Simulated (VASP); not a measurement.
# HfTe3 under strain, part 2 of 2

Aim: follow the pressure of HfTe3 through compression, expansion and shear. All runs use PBEsol. Left out of this account: 1 further run (fields: a reference on another mesh). The start is a computed cell from the Materials Project.

VASP 6.6.1; PBEsol; plane waves and PAW (Hf_pv, Te).

Still holding for the runs below: The k-mesh is coarse for a metal. Spin-orbit coupling is off here; with elements this heavy it splits and shifts levels by tenths of an eV or more.

So far, pressure (GPa): step 2 (bands, cell as listed) -2.31; step 3 (cell volume +4.0 %) -4.41; step 4 (cell volume +8.0 %) -6.10; step 5 (bands, sheared, principal strains -2.4, -0.4, +2.8 %) -2.42; step 6 (cell volume -4.0 %) 0.300.

## Step 7: Bands, volume times 0.92

The cell is scaled evenly once more. A prediction first. A parabola through the 4 pressures of evenly scaled cells so far, P = -2.30 -58.7 t +122 t² GPa with t = ln(V/V₁) and V₁ the volume at scale 1, gives 3.44 GPa at t = -0.0834.

The input, INCAR:

```
SYSTEM = HfTe3
PREC = Accurate
ENCUT = 400
EDIFF = 1E-06
NELM = 100
ISMEAR = -1
SIGMA = 0.05
LREAL = .FALSE.
ALGO = Normal
GGA = PS
NBANDS = 48
LASPH = .TRUE.
LORBIT = 11
LWAVE = .FALSE.
LCHARG = .FALSE.
KPAR = 8
```

The input, POSCAR:

```
HfTe3
1.0
    5.7837454241      0.0000000000      0.0000000000
    0.0000000000      3.8752876086      0.0000000000
   -1.3802067962      0.0000000000     10.0386705340
Hf Te
2 6
Direct
    0.2872549200      0.7500000000      0.1590253700
    0.7127450800      0.2500000000      0.8409746300
    0.4386488800      0.7500000000      0.6799736000
    0.5613511200      0.2500000000      0.3200264000
    0.7626237900      0.7500000000      0.0495296300
    0.2373762100      0.2500000000      0.9504703700
    0.9023559000      0.7500000000      0.6733292700
    0.0976441000      0.2500000000      0.3266707300
```

The input, KPOINTS:

```
Automatic mesh
0
Gamma
5 8 3
0 0 0
```

The input, KPOINTS_OPT:

```
Line mode
12
Line-mode
Reciprocal
  0.00000000   0.00000000   0.00000000 GAMMA
  0.00000000   0.00000000   0.50000000 Y

  0.00000000   0.00000000   0.50000000 Y
 -0.46984471   0.00000000   0.61212161 H

 -0.46984471   0.00000000   0.61212161 H
 -0.50000000   0.00000000   0.50000000 C

 -0.50000000   0.00000000   0.50000000 C
 -0.50000000   0.50000000   0.50000000 E

 -0.50000000   0.50000000   0.50000000 E
 -0.53015529   0.50000000   0.38787839 M1

 -0.53015529   0.50000000   0.38787839 M1
 -0.50000000   0.50000000   0.00000000 A

 -0.50000000   0.50000000   0.00000000 A
 -0.50000000   0.00000000   0.00000000 X

 -0.50000000   0.00000000   0.00000000 X
 -0.53015529   0.00000000   0.38787839 H1

 -0.46984471   0.50000000   0.61212161 M
  0.00000000   0.50000000   0.50000000 D

  0.00000000   0.50000000   0.50000000 D
  0.00000000   0.50000000   0.00000000 Z

  0.00000000   0.00000000   0.50000000 Y
  0.00000000   0.50000000   0.50000000 D
```

Potentials, in the order of the species: Hf_pv and Te (PBE family, release 64).

Started as:

```bash
> mpirun -np 8 vasp_std
```

Wall time 83 s (8 MPI ranks of Intel Xeon 6975P-C (Granite Rapids), shared host); peak memory 4.4 GiB.

This step gave:

* free energy (TOTEN): -46.98 eV
* energy at zero smearing: -46.97 eV
* Fermi energy: 6.619 eV
* pressure: 3.549 GPa

The electronic bands at the labelled points (eV, zero at the Fermi level; # counts the bands kept):

```tsv
point	#14	#15	#16	#17	#18	#19	#20	#21
Γ	-0.59	0.00	0.23	0.24	0.62	2.07	2.33	2.49
0.45 of the way	-0.59	-0.08	0.00	0.18	0.81	2.16	2.36	2.48
Y	-0.59	-0.23	-0.01	0.12	0.88	2.26	2.36	2.48
0.45 of the way	-0.61	-0.55	-0.02	0.01	1.00	1.53	1.77	2.57
H	-1.25	-0.41	-0.40	-0.25	-0.20	0.64	0.82	1.68
0.55 of the way	-1.40	-0.43	-0.41	-0.29	-0.26	0.67	0.79	1.68
C	-1.47	-0.43	-0.42	-0.30	-0.27	0.68	0.78	1.68
0.55 of the way	-1.48	-1.21	-1.15	-0.31	-0.27	1.71	1.74	2.08
E	-1.83	-1.52	-1.52	-0.28	-0.28	2.00	2.00	2.36
0.45 of the way	-1.83	-1.52	-1.52	-0.26	-0.26	1.99	1.99	2.36
M1	-1.83	-1.54	-1.54	-0.21	-0.21	1.95	1.95	2.36
0.45 of the way	-1.87	-1.60	-1.60	-0.27	-0.27	1.90	1.90	2.32
A	-1.85	-1.68	-1.68	-0.30	-0.30	1.88	1.88	2.25
0.45 of the way	-1.62	-1.20	-1.16	-0.30	-0.15	1.71	1.89	1.99
X	-1.30	-0.36	-0.28	-0.04	0.02	0.65	0.76	1.57
0.45 of the way	-1.28	-0.39	-0.31	-0.16	0.00	0.65	0.79	1.60
H1	-1.25	-0.41	-0.40	-0.25	-0.20	0.64	0.82	1.68
jump to M	-1.83	-1.54	-1.54	-0.21	-0.21	1.95	1.95	2.36
0.55 of the way	-1.94	-1.65	-1.65	1.73	1.73	2.29	2.29	2.45
D	-2.34	-1.37	-1.37	1.84	1.84	2.36	2.36	2.80
0.45 of the way	-2.29	-1.37	-1.37	1.81	1.81	2.34	2.34	2.80
Z	-2.23	-1.37	-1.37	1.77	1.77	2.31	2.31	2.79
jump to Y	-0.59	-0.23	-0.01	0.12	0.88	2.26	2.36	2.48
0.55 of the way	-1.33	-1.20	-1.17	1.34	1.90	2.04	2.30	2.67
D	-2.34	-1.37	-1.37	1.84	1.84	2.36	2.36	2.80
```

Of the projections kept (Hf, Te), the largest for each band there; the rest of the weight can lie on other orbitals:

```tsv
point	#14	#15	#16	#17	#18	#19	#20	#21
Γ	Te 0.55	Te 0.60	Te 0.83	Te 0.52	Hf 0.83	Hf 0.75	Hf 0.64	Hf 0.85
Y	Te 0.55	Hf 0.83	Te 0.58	Te 0.80	Hf 0.74	Hf 0.80	Hf 0.60	Hf 0.88
H	Te 0.76	Te 0.80	Te 0.77	Te 0.87	Te 0.82	Hf 0.75	Hf 0.76	Hf 0.74
C	Te 0.72	Te 0.81	Te 0.77	Te 0.85	Te 0.84	Hf 0.77	Hf 0.75	Hf 0.73
E	Te 0.60	Te 0.87	Te 0.87	Te 0.85	Te 0.85	Hf 0.81	Hf 0.81	Hf 0.90
M1	Te 0.62	Te 0.83	Te 0.83	Te 0.86	Te 0.86	Hf 0.79	Hf 0.79	Hf 0.90
```

Force by atom:

```tsv
atom	x (eV/Å)	y (eV/Å)	z (eV/Å)	size
Hf1	-0.03	0.00	0.10	0.10
Hf2	0.03	0.00	-0.10	0.10
Te3	-1.02	0.00	-0.38	1.09
Te4	1.02	0.00	0.38	1.09
Te5	-0.02	0.00	0.61	0.61
Te6	0.02	0.00	-0.61	0.61
Te7	0.98	0.00	-0.37	1.05
Te8	-0.98	0.00	0.37	1.05
```

 The pressure is 3.55 GPa. The parabola predicted 3.44 GPa, -0.11 GPa off.

## Step 8: Bands, atoms displaced by up to 0.03 Å

The atoms are moved off their sites at random, as a crude picture of disorder.

INCAR is that of step 7.

The input, POSCAR:

```
HfTe3
1.0
    5.9467529013      0.0000000000      0.0000000000
    0.0000000000      3.9845076400      0.0000000000
   -1.4191061618      0.0000000000     10.3215976406
Hf Te
2 6
Direct
    0.2882440000      0.7481330000      0.1596800000
    0.7137910000      0.2536040000      0.8423450000
    0.4412240000      0.7504790000      0.6821960000
    0.5631610000      0.2493070000      0.3208490000
    0.7652060000      0.7461330000      0.0494060000
    0.2372400000      0.2499160000      0.9508960000
    0.9001680000      0.7504680000      0.6718360000
    0.1010010000      0.2475700000      0.3272120000
```

KPOINTS is that of step 7.

KPOINTS_OPT is that of step 7.

Started as:

```bash
> mpirun -np 8 vasp_std
```

The job ended after 94 s (8 MPI ranks; peak memory 6 GiB; 11 min of CPU time).

This step gave:

```
irreducible k-points    : 61
symmetry operations     : 1
free energy (TOTEN)     : -47.02 eV
energy at zero smearing : -47.01 eV
Fermi energy            : 5.668 eV
pressure                : -2.133 GPa
```

The electronic bands at the labelled points (eV, zero at the Fermi level; # counts the bands kept):

```tsv
point	#14	#15	#16	#17	#18	#19	#20	#21
Γ	-0.53	0.02	0.13	0.28	0.69	1.89	2.15	2.31
0.55 of the way	-0.53	-0.01	0.03	0.10	0.82	2.03	2.19	2.28
Y	-0.53	-0.07	0.01	0.06	0.85	2.12	2.20	2.28
0.55 of the way	-0.66	-0.50	-0.13	0.22	0.94	1.23	1.39	2.15
H	-1.14	-0.44	-0.39	-0.24	-0.13	0.68	0.83	1.61
0.55 of the way	-1.26	-0.44	-0.40	-0.26	-0.18	0.70	0.80	1.62
C	-1.31	-0.45	-0.40	-0.27	-0.20	0.71	0.79	1.62
0.45 of the way	-1.28	-1.08	-1.04	-0.28	-0.23	1.67	1.75	1.80
E	-1.61	-1.47	-1.46	-0.25	-0.20	1.94	1.95	2.21
0.45 of the way	-1.61	-1.47	-1.46	-0.24	-0.19	1.93	1.94	2.21
M1	-1.63	-1.48	-1.46	-0.20	-0.14	1.89	1.91	2.21
0.45 of the way	-1.68	-1.54	-1.53	-0.24	-0.19	1.84	1.86	2.17
A	-1.68	-1.63	-1.62	-0.27	-0.22	1.83	1.85	2.11
0.45 of the way	-1.47	-1.16	-1.10	-0.29	-0.13	1.69	1.83	1.89
X	-1.15	-0.40	-0.29	-0.10	0.02	0.72	0.78	1.51
0.45 of the way	-1.15	-0.42	-0.32	-0.16	-0.02	0.70	0.80	1.53
H1	-1.14	-0.44	-0.39	-0.24	-0.13	0.68	0.83	1.61
jump to M	-1.63	-1.48	-1.46	-0.20	-0.14	1.89	1.91	2.21
0.45 of the way	-1.67	-1.58	-1.57	1.63	1.64	1.78	1.79	2.28
D	-2.14	-1.26	-1.24	1.78	1.80	2.23	2.23	2.66
0.55 of the way	-2.12	-1.26	-1.24	1.77	1.80	2.19	2.19	2.63
Z	-2.10	-1.26	-1.24	1.76	1.78	2.15	2.16	2.60
jump to Y	-0.53	-0.07	0.01	0.06	0.85	2.12	2.20	2.28
0.45 of the way	-1.19	-1.07	-0.78	1.10	1.85	2.07	2.19	2.36
D	-2.14	-1.26	-1.24	1.78	1.80	2.23	2.23	2.66
```

Of the projections kept (Hf, Te), the largest for each band there; the rest of the weight can lie on other orbitals:

```tsv
point	#14	#15	#16	#17	#18	#19	#20	#21
Γ	Te 0.57	Te 0.62	Te 0.82	Hf 0.57	Hf 0.85	Hf 0.77	Hf 0.68	Hf 0.84
Y	Te 0.57	Hf 0.67	Te 0.59	Te 0.69	Hf 0.78	Hf 0.81	Hf 0.63	Hf 0.89
H	Te 0.76	Te 0.78	Te 0.79	Te 0.88	Te 0.86	Hf 0.80	Hf 0.79	Hf 0.78
C	Te 0.73	Te 0.78	Te 0.79	Te 0.87	Te 0.87	Hf 0.82	Hf 0.78	Hf 0.77
E	Te 0.61	Te 0.82	Te 0.83	Te 0.87	Te 0.87	Hf 0.83	Hf 0.83	Hf 0.92
M1	Te 0.65	Te 0.78	Te 0.78	Te 0.88	Te 0.88	Hf 0.82	Hf 0.82	Hf 0.92
```

Force by atom:

```tsv
atom	x (eV/Å)	y (eV/Å)	z (eV/Å)	size
Hf1	0.046	0.005	0.097	0.107
Hf2	0.058	-0.110	-0.209	0.243
Te3	-0.372	0.019	0.134	0.396
Te4	0.276	0.000	-0.171	0.324
Te5	-0.058	0.061	0.207	0.223
Te6	0.048	0.010	-0.095	0.107
Te7	0.309	0.010	0.190	0.363
Te8	-0.308	0.005	-0.153	0.344
```

 The pressure is -2.13 GPa, and the symmetry operations fall from 4 to 1.

## Step 9: Side by side

| cell | mesh | pressure (GPa) | gap (eV) |
| --- | --- | --- | --- |
| cell as listed | 5×8×3 | -2.31 | none |
| volume times 1.04 | 5×8×3 | -4.41 | none |
| volume times 1.08 | 5×8×3 | -6.10 | none |
| sheared, principal strains -2.4, -0.4, +2.8 % | 5×8×3 | -2.42 | none |
| volume times 0.96 | 5×8×3 | 0.30 | none |
| volume times 0.92 | 5×8×3 | 3.55 | none |
| atoms displaced by up to 0.03 Å | 5×8×3 | -2.13 | none |

## Step 10: Results

| Quantity | Value |
| --- | --- |
| pressure, cell as listed | -2.31 GPa |
| pressure, volume times 1.04 | -4.41 GPa |
| pressure, volume times 1.08 | -6.10 GPa |
| pressure, sheared, principal strains -2.4, -0.4, +2.8 % | -2.42 GPa |
| pressure, volume times 0.96 | 0.300 GPa |
| pressure, volume times 0.92 | 3.55 GPa |
| pressure, atoms displaced by up to 0.03 Å | -2.13 GPa |
| bulk modulus at the listed volume, shape and positions held | 59.2 GPa |

What this shows: The slope of pressure against ln V at the listed volume gives a bulk modulus of 59.2 GPa at fixed shape and positions, an upper bound since the atoms bear forces (not that of equilibrium, since the cell bears -2.3 GPa there). The atoms were not relaxed in the changed cells. Spin-orbit coupling is left out, and with elements this heavy it would split and shift bands near the Fermi level. The k-sampling is coarse for a metal, so the Fermi level, pressures and the shape of the cell carry errors.

[Lines on the potential files, build, host, timing and source positions are cut from VASP's logs without a mark.]

[Logs are printed without paths, hosts, clocks, repeated set-up lines and the standing remarks that a program may print on its own settings, such as how far it seeks lower states.]

[Hosts, paths, dates, database ids (printed as entryN), source tags and the programs' standing remarks are cut or masked in the printed files.]

[A measured line is paired with the nearest computed mode of its activity, which favours agreement.]

[In band tables of VASP the shares of atoms and orbitals are scaled to a sum of 1 inside the atoms' spheres.]
